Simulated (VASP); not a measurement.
# NbRu (Pm-3m) in VASP: notebook

NbRu is run at these levels: r2SCAN; tasks: relaxation of cell and atoms, single point.

Program: VASP 6.6.1. These are calculated values, not measurements. Logs are shortened: lines on timing, memory, paths and dates and some standing lists are left out, and cuts for length are marked.

### Step 1. The cell of the first run

It takes space group Pm-3m (No. 221, cubic). The conventional cell has a = 3.152 Å, b = 3.152 Å, c = 3.152 Å, α = 90.00°, β = 90.00°, γ = 90.00°. Within 3.6 Å of Nb (site symmetry m-3m) lie 8 Ru at 2.73 Å and 6 Nb at 3.15 Å. Within 3.6 Å of Ru (site symmetry m-3m) lie 8 Nb at 2.73 Å and 6 Ru at 3.15 Å.

### Step 2. Relaxation of cell and atoms, r2SCAN

POSCAR reads:

```
NbRu
1.0
    3.1518361848      0.0000000000      0.0000000000
    0.0000000000      3.1518361848      0.0000000000
    0.0000000000      0.0000000000      3.1518361848
Nb Ru
1 1
Direct
    0.0000000000      0.0000000000      0.0000000000
    0.5000000000      0.5000000000      0.5000000000
```

INCAR.step1 reads:

```
PREC     = Accurate       # precision mode
ENCUT    = 600            # plane-wave cutoff, eV
ISMEAR   = -1             # smearing method
SIGMA    = 0.05           # smearing width, eV
LREAL    = F              # projectors in reciprocal space
LASPH    = T              # aspherical terms in the spheres
NELM     = 100            # most SCF steps
GGA      = PE             # functional
ALGO     = Normal         # electronic algorithm
EDIFF    = 1E-4           # SCF threshold, eV
LWAVE    = T              # write WAVECAR
LCHARG   = F              # write CHGCAR
```

INCAR.step2 reads:

```
PREC     = Accurate       # precision mode
ENCUT    = 600            # plane-wave cutoff, eV
EDIFF    = 1E-6           # SCF threshold, eV
ISMEAR   = -1             # smearing method
SIGMA    = 0.05           # smearing width, eV
LREAL    = F              # projectors in reciprocal space
LASPH    = T              # aspherical terms in the spheres
NELM     = 100            # most SCF steps
ALGO     = Normal         # electronic algorithm
ISIF     = 3              # what is computed and relaxed
LWAVE    = F              # write WAVECAR
LCHARG   = F              # write CHGCAR
METAGGA  = R2SCAN         # meta-GGA
LMIXTAU  = T            
IBRION   = 2              # ionic algorithm
NSW      = 100            # ionic steps
EDIFFG   = -0.005         # ionic threshold
ISTART   = 1
```

KPOINTS reads:

```
Automatic mesh
0
Gamma
  10 10 10
```

Potentials or basis: VASP PAW PBE potentials, release 64 (Nb_sv, Ru_pv).

Run with:

```sh
$ cat potpaw_PBE.64/Nb_sv/POTCAR potpaw_PBE.64/Ru_pv/POTCAR > POTCAR
$ cp INCAR.step1 INCAR
$ mpirun -np 1 vasp_std > vasp.out
$ cp INCAR.step2 INCAR
$ mpirun -np 1 vasp_std > vasp.out
```

OUTCAR:

```text
PREC = Accurate
   ENCUT = 600
   EDIFF = 1E-6
   ISMEAR = -1
   LREAL = F
   LASPH = T
   NELM = 100
   ISIF = 3
   METAGGA = R2SCAN
   IBRION = 2
   NSW = 100
   EDIFFG = -0.005
   ISTART = 1

 ion  position               nearest neighbor table
   1  0.000  0.000  0.000-   2 2.73   2 2.73   2 2.73   2 2.73   2 2.73   2 2.73   2 2.73   2 2.73

   2  0.500  0.500  0.500-   1 2.73   1 2.73   1 2.73   1 2.73   1 2.73   1 2.73   1 2.73   1 2.73

  LATTYP: Found a simple cubic cell.
 ALAT       =     3.1518361848

  Lattice vectors:

 A1 = (   3.1518361848,   0.0000000000,   0.0000000000)
 A2 = (   0.0000000000,   3.1518361848,   0.0000000000)
 A3 = (   0.0000000000,   0.0000000000,   3.1518361848)

Analysis of symmetry for initial positions (statically):
=====================================================================
 Subroutine PRICEL returns:
 Original cell was already a primitive cell.

 Routine SETGRP: Setting up the symmetry group for a
 simple cubic supercell.

 Subroutine GETGRP returns: Found 48 space group operations
 (whereof 48 operations were pure point group operations)
 out of a pool of 48 trial point group operations.

The static configuration has the point symmetry O_h .

Analysis of symmetry for dynamics (positions and initial velocities):
=====================================================================
 Subroutine PRICEL returns:
 Original cell was already a primitive cell.

 Routine SETGRP: Setting up the symmetry group for a
 simple cubic supercell.

 Subroutine GETGRP returns: Found 48 space group operations
 (whereof 48 operations were pure point group operations)
 out of a pool of 48 trial point group operations.

The dynamic configuration has the point symmetry O_h .

 Subroutine INISYM returns: Found 48 space group operations
 (whereof 48 operations are pure point group operations),
 and found     1 'primitive' translations

----------------------------------------------------------------------------------------

                                     Primitive cell

  volume of cell :      31.3106

  direct lattice vectors                    reciprocal lattice vectors
     3.151836185  0.000000000  0.000000000     0.317275373  0.000000000  0.000000000
     0.000000000  3.151836185  0.000000000     0.000000000  0.317275373  0.000000000
     0.000000000  0.000000000  3.151836185     0.000000000  0.000000000  0.317275373

  length of vectors
     3.151836185  3.151836185  3.151836185     0.317275373  0.317275373  0.317275373

  position of ions in fractional coordinates (direct lattice)
     0.000000000  0.000000000  0.000000000
     0.500000000  0.500000000  0.500000000

  ion indices of the primitive-cell ions
   primitive index   ion index
                 1           1
                 2           2

----------------------------------------------------------------------------------------

 KPOINTS: Automatic mesh

Automatic generation of k-mesh.
 Grid dimensions read from file:
 generate k-points for:   10   10   10

 Generating k-lattice:

  Cartesian coordinates                     Fractional coordinates (reciprocal lattice)
     0.031727537  0.000000000  0.000000000     0.100000000  0.000000000  0.000000000
     0.000000000  0.031727537  0.000000000     0.000000000  0.100000000  0.000000000
     0.000000000  0.000000000  0.031727537     0.000000000  0.000000000  0.100000000

  Length of vectors
     0.031727537  0.031727537  0.031727537

  Shift w.r.t. Gamma in fractional coordinates (k-lattice)
     0.000000000  0.000000000  0.000000000

 Subroutine IBZKPT returns following result:
 ===========================================

 Found     56 irreducible k-points:

 Following reciprocal coordinates:
            Coordinates               Weight
  0.000000  0.000000  0.000000      1.000000
  0.100000  0.000000  0.000000      6.000000
  0.200000  0.000000  0.000000      6.000000
  0.300000  0.000000  0.000000      6.000000
  0.400000  0.000000  0.000000      6.000000
  0.500000  0.000000  0.000000      3.000000
[... 16 lines left out ...]
[... 38 lines left out ...]
  external PRESSURE =      22.4352015 kB  Pullay stress =       0.0000000 kB

 VOLUME and BASIS-vectors are now :
 -----------------------------------------------------------------------------
  energy-cutoff  :      600.00
  volume of cell :       31.31
      direct lattice vectors                 reciprocal lattice vectors
     3.151836185  0.000000000  0.000000000     0.317275373  0.000000000  0.000000000
     0.000000000  3.151836185  0.000000000     0.000000000  0.317275373  0.000000000
     0.000000000  0.000000000  3.151836185     0.000000000  0.000000000  0.317275373
[... 37 lines left out ...]
 POSITION                                       TOTAL-FORCE (eV/Angst)
 -----------------------------------------------------------------------------------
      0.00000      0.00000      0.00000         0.000000     -0.000000      0.000000
      1.59258      1.59258      1.59258        -0.000000      0.000000     -0.000000
 -----------------------------------------------------------------------------------
    total drift:                                0.000000      0.000000      0.000000

  FREE ENERGIE OF THE ION-ELECTRON SYSTEM (eV)
  ---------------------------------------------------
  free  energy   TOTEN  =       -50.6837640308 eV

  energy  without entropy=      -50.6559016178  energy(sigma->0) =      -50.66983282

--------------------------------------- Ionic step        3  -------------------------------------------

 number of electron      26.9999998 magnetization

 Free energy of the ion-electron system (eV)
  ---------------------------------------------------
  ext. energy  EPLUGINS =         0.00000000
  ---------------------------------------------------
  free energy    TOTEN  =       -50.69649630 eV

  energy without entropy =      -50.66927613  energy(sigma->0) =      -50.68288622

 E-fermi :  12.7358     XC(G=0): -14.4061

 val. band max:       12.7342157398   @ k =   0.4000   0.0000   0.0000
 cond. band min:      12.7558387365   @ k =   0.5000   0.4000   0.0000
 fundamental gap:      0.0216229967
 Fermi energy:        12.7358383415

 k-point     1 :       0.0000    0.0000    0.0000
  band No.  band energies     occupation
      1     -44.8016      2.00000
      2     -31.8617      2.00000
      3     -31.8617      2.00000
      4     -31.8617      2.00000
      5     -19.9292      2.00000
      6     -19.9292      2.00000
[... 9 lines left out ...]
     16      16.2756      0.00000
     17      16.2756      0.00000
[... 441 lines left out ...]
 k-point    24 :       0.3000    0.1000    0.1000
  band No.  band energies     occupation
      1     -44.7749      2.00000
      2     -31.9298      2.00000
      3     -31.8608      2.00000
      4     -31.8601      2.00000
      5     -20.2142      2.00000
      6     -19.9606      2.00000
[... 9 lines left out ...]
     16      13.5923      0.00000
     17      14.1073      0.00000

 [... further k-points ...]

------------------------ aborting loop because EDIFF is reached ----------------------------------------

  FORCE on cell =-STRESS in cart. coord.  units (eV):
  Direction    XX          YY          ZZ          XY          YZ          ZX
  --------------------------------------------------------------------------------------
  -------------------------------------------------------------------------------------
  Total       -0.0019295     -0.0019295     -0.0019295      0.0000000      0.0000000      0.0000000
  in kB       -0.0978785     -0.0978785     -0.0978785      0.0000000      0.0000000      0.0000000
  external PRESSURE =      -0.0978785 kB  Pullay stress =       0.0000000 kB

 VOLUME and BASIS-vectors are now :
 -----------------------------------------------------------------------------
  energy-cutoff  :      600.00
  volume of cell :       31.58
      direct lattice vectors                 reciprocal lattice vectors
     3.160961752 -0.000000000 -0.000000000     0.316359412 -0.000000000  0.000000000
     0.000000000  3.160961752  0.000000000     0.000000000  0.316359412 -0.000000000
    -0.000000000  0.000000000  3.160961752     0.000000000 -0.000000000  0.316359412

 POSITION                                       TOTAL-FORCE (eV/Angst)
 -----------------------------------------------------------------------------------
      0.00000      0.00000      0.00000         0.000000     -0.000000      0.000000
      1.58048      1.58048      1.58048        -0.000000      0.000000      0.000000
 -----------------------------------------------------------------------------------
    total drift:                                0.000000      0.000000      0.000000

  FREE ENERGIE OF THE ION-ELECTRON SYSTEM (eV)
  ---------------------------------------------------
  free  energy   TOTEN  =       -50.6964963015 eV

  energy  without entropy=      -50.6692761304  energy(sigma->0) =      -50.68288622

 reached required accuracy - stopping structural energy minimisation
```

Run time: 5.9 min. Hardware: 1 thread of Intel Xeon Platinum 8259CL at 2.50GHz (Skylake/Cascade Lake), shared host; peak memory 0.19 GiB.

Results:

* Free energy: -50.6965 eV
* Relaxed volume: 15.79 Å³/atom
* Relaxed cell: a = 3.161 Å, b = 3.161 Å, c = 3.161 Å, α = 90.00°, β = 90.00°, γ = 90.00°
* Space group after relaxing (to 0.1 Å): Pm-3m (No. 221)
* Energy gained by relaxing: 0.9 meV/atom
* Ionic steps: 3
* Pressure after relaxing: 0.0 GPa
* Band gap on the k mesh: zero (an odd number of electrons rules out a gap without spin polarisation)

The path:
```tsv
step	energy change (eV)	largest force (eV/Å)	pressure (GPa)	volume (Å³)
1	0.0000	0.0000	2.24	31.31
2	0.0109	0.0000	-5.42	32.31
3	-0.0018	0.0000	-0.01	31.58
```

Final structure:
```
CELL_PARAMETERS angstrom
3.16096 0.00000 0.00000
0.00000 3.16096 0.00000
0.00000 0.00000 3.16096
ATOMIC_POSITIONS crystal
Nb 0.00000 0.00000 0.00000
Ru 0.50000 0.50000 0.50000
```

Levels at points of the mesh, in eV from the Fermi level:
| k point | band 11 | band 12 | band 13 | band 14 | band 15 | band 16 |
| --- | --- | --- | --- | --- | --- | --- |
| (0.00, 0.00, 0.00) | -2.54 | -2.54 | -2.54 | 0.90 | 0.90 | 3.54 |
| (0.50, 0.00, 0.00) | -2.52 | -2.50 | -2.50 | -1.52 | -0.29 | -0.29 |
| (0.50, 0.50, 0.00) | -4.30 | -0.25 | 0.12 | 0.95 | 0.95 | 1.38 |
| (0.50, 0.50, 0.50) | -3.13 | -3.13 | -3.13 | -0.16 | -0.16 | 3.58 |

Caveat: the PAW data sets were made with another functional, which shifts forces and pressure a little. Zero-point motion and thermal expansion aren't in these numbers.

### Step 3. Single point, r2SCAN

This run uses another cell than the first one, of 15.76 Å³/atom.

POSCAR reads:

```
NbRu
1.0
    3.1585434984      0.0000000000      0.0000000000
    0.0000000000      3.1585434984      0.0000000000
    0.0000000000      0.0000000000      3.1585434984
Nb Ru
1 1
Direct
    0.0000000000      0.0000000000      0.0000000000
    0.5000000000      0.5000000000      0.5000000000
```

INCAR.step1 reads:

```
SYSTEM = NbRu
PREC     = Accurate       ! precision mode
ENCUT    = 520            ! plane-wave cutoff, eV
ISMEAR   = -1             ! smearing method
SIGMA    = 0.05           ! smearing width, eV
LREAL    = .False.        ! projectors in reciprocal space
LASPH    = .True.         ! aspherical terms in the spheres
NELM     = 60             ! most SCF steps
NBANDS   = 20             ! bands
GGA      = PE             ! functional
ALGO     = Normal         ! electronic algorithm
EDIFF    = 1E-4           ! SCF threshold, eV
LWAVE    = .True.         ! write WAVECAR
LCHARG   = .False.        ! write CHGCAR
```

INCAR.step2 reads:

```
SYSTEM = NbRu
PREC     = Accurate       ! precision mode
ENCUT    = 520            ! plane-wave cutoff, eV
EDIFF    = 1E-6           ! SCF threshold, eV
ISMEAR   = -1             ! smearing method
SIGMA    = 0.05           ! smearing width, eV
LREAL    = .False.        ! projectors in reciprocal space
LASPH    = .True.         ! aspherical terms in the spheres
NELM     = 60             ! most SCF steps
ALGO     = Normal         ! electronic algorithm
ISIF     = 2              ! what is computed and relaxed
LWAVE    = .False.        ! write WAVECAR
LCHARG   = .True.         ! write CHGCAR
METAGGA  = R2SCAN         ! meta-GGA
LMIXTAU  = .True.       
LELF     = .True.         ! ELF
LVHAR    = .True.       
NBANDS   = 20             ! bands
ISTART   = 1
```

KPOINTS reads:

```
Automatic mesh
0
Gamma
  10 10 10
  0.5 0.5 0.5
```

Potentials or basis: VASP PAW PBE potentials, release 64 (Nb_sv, Ru_pv).

Run with:

```sh
$ cat potpaw_PBE.64/Nb_sv/POTCAR potpaw_PBE.64/Ru_pv/POTCAR > POTCAR
$ cp INCAR.step1 INCAR
$ mpirun -np 1 vasp_std > vasp.out
$ cp INCAR.step2 INCAR
$ mpirun -np 1 vasp_std > vasp.out
```

It took 54 s on 1 thread of Intel Xeon Platinum 8259CL at 2.50GHz (Skylake/Cascade Lake), shared host; peak memory 0.15 GiB.

The run converged. Its results:

```yaml
Free_energy: -50.7042 eV
Pressure: 0.3 GPa
Band_gap_on_the_k_mesh: zero (an odd number of electrons rules out a gap without spin polarisation)
```

Levels at points of the mesh, in eV from the Fermi level:
```
           k point  band 11  band 12  band 13  band 14  band 15  band 16
(0.05, 0.05, 0.05)    -2.61    -2.61    -2.42     0.84     0.84     2.85
```

Caveat: the PAW data sets were made with another functional, which shifts forces and pressure a little.

### Step 4. Relaxation of cell and atoms, r2SCAN

POSCAR reads:

```
NbRu
1.0
    3.1518361848      0.0000000000      0.0000000000
    0.0000000000      3.1518361848      0.0000000000
    0.0000000000      0.0000000000      3.1518361848
Nb Ru
1 1
Direct
    0.0000000000      0.0000000000      0.0000000000
    0.5000000000      0.5000000000      0.5000000000
```

INCAR.step1 reads:

```
PREC     = Accurate       # precision mode
ENCUT    = 600            # plane-wave cutoff, eV
ISMEAR   = -1             # smearing method
SIGMA    = 0.05           # smearing width, eV
LREAL    = F              # projectors in reciprocal space
LASPH    = T              # aspherical terms in the spheres
NELM     = 100            # most SCF steps
GGA      = PE             # functional
ALGO     = Normal         # electronic algorithm
EDIFF    = 1E-4           # SCF threshold, eV
LWAVE    = T              # write WAVECAR
LCHARG   = F              # write CHGCAR
```

INCAR.step2 reads:

```
PREC     = Accurate       # precision mode
ENCUT    = 600            # plane-wave cutoff, eV
EDIFF    = 1E-6           # SCF threshold, eV
ISMEAR   = -1             # smearing method
SIGMA    = 0.05           # smearing width, eV
LREAL    = F              # projectors in reciprocal space
LASPH    = T              # aspherical terms in the spheres
NELM     = 100            # most SCF steps
ALGO     = Normal         # electronic algorithm
ISIF     = 3              # what is computed and relaxed
LWAVE    = F              # write WAVECAR
LCHARG   = F              # write CHGCAR
METAGGA  = R2SCAN         # meta-GGA
LMIXTAU  = T            
IBRION   = 2              # ionic algorithm
NSW      = 100            # ionic steps
EDIFFG   = -0.005         # ionic threshold
ISTART   = 1
```

KPOINTS is that of step 3.

Run with:

```sh
$ cat potpaw_PBE.64/Nb_sv/POTCAR potpaw_PBE.64/Ru_pv/POTCAR > POTCAR
$ cp INCAR.step1 INCAR
$ mpirun -np 1 vasp_std > vasp.out
$ cp INCAR.step2 INCAR
$ mpirun -np 1 vasp_std > vasp.out
```

Run time: 3.8 min. Hardware: 1 thread of Intel Xeon Platinum 8259CL at 2.50GHz (Skylake/Cascade Lake), shared host; peak memory 0.18 GiB.

Results (log left out):

```yaml
Free_energy: -50.7010 eV
Relaxed_volume: 15.78 Å³/atom
Relaxed_cell: a = 3.160 Å, b = 3.160 Å, c = 3.160 Å, α = 90.00°, β = 90.00°, γ = 90.00°
Space_group_after_relaxing_to_0.1_Å: Pm-3m (No. 221)
Energy_gained_by_relaxing: 0.7 meV/atom
Ionic_steps: 3
Pressure_after_relaxing: 0.0 GPa
Band_gap_on_the_k_mesh: zero (an odd number of electrons rules out a gap without spin polarisation)
```

Step by step:
```
step  energy change (eV)  largest force (eV/Å)  pressure (GPa)  volume (Å³)
   1              0.0000                0.0000            1.98        31.31
   2              0.0084                0.0000           -4.79        32.19
   3             -0.0014                0.0000           -0.02        31.55
```

Final structure:
```xyz
2
Lattice="3.1600 0.0000 0.0000 0.0000 3.1600 0.0000 0.0000 0.0000 3.1600" Properties=species:S:1:pos:R:3 pbc="T T T"
Nb    0.0000    0.0000    0.0000
Ru    1.5800    1.5800    1.5800
```

Levels at points of the mesh, in eV from the Fermi level:
| k point | band 9 | band 10 | band 11 | band 12 | band 13 | band 14 | band 15 | band 16 | band 17 |
| --- | --- | --- | --- | --- | --- | --- | --- | --- | --- |
| (0.05, 0.05, 0.05) | -6.04 | -6.04 | -2.60 | -2.60 | -2.41 | 0.83 | 0.83 | 2.85 | 3.38 |

Caveat: the PAW data sets were made with another functional, which shifts forces and pressure a little.

### Step 5. Summary

```tsv
task	cell	k mesh	cutoff (eV)	gap on the mesh (eV)	pressure (GPa)	relaxed volume (Å³/atom)
relaxation of cell and atoms	relaxed from a = 3.152 Å, 2 atoms	10 × 10 × 10	600	none	0.0	15.79
single point	a = 3.159 Å, 2 atoms	10 × 10 × 10, shifted	520	none	0.3	-
relaxation of cell and atoms	relaxed from a = 3.152 Å, 2 atoms	10 × 10 × 10, shifted	600	none	0.0	15.78
```

Alike in all rows: level r2SCAN; potentials or basis VASP PAW PBE potentials, release 64 (Nb_sv, Ru_pv); no spin polarisation; smearing fermi-dirac 0.05 eV.

Caveats: the PAW data sets were made with another functional, which shifts forces and pressure a little.

Total energies depend on the potentials used, so only differences within one code and one set of settings carry meaning.
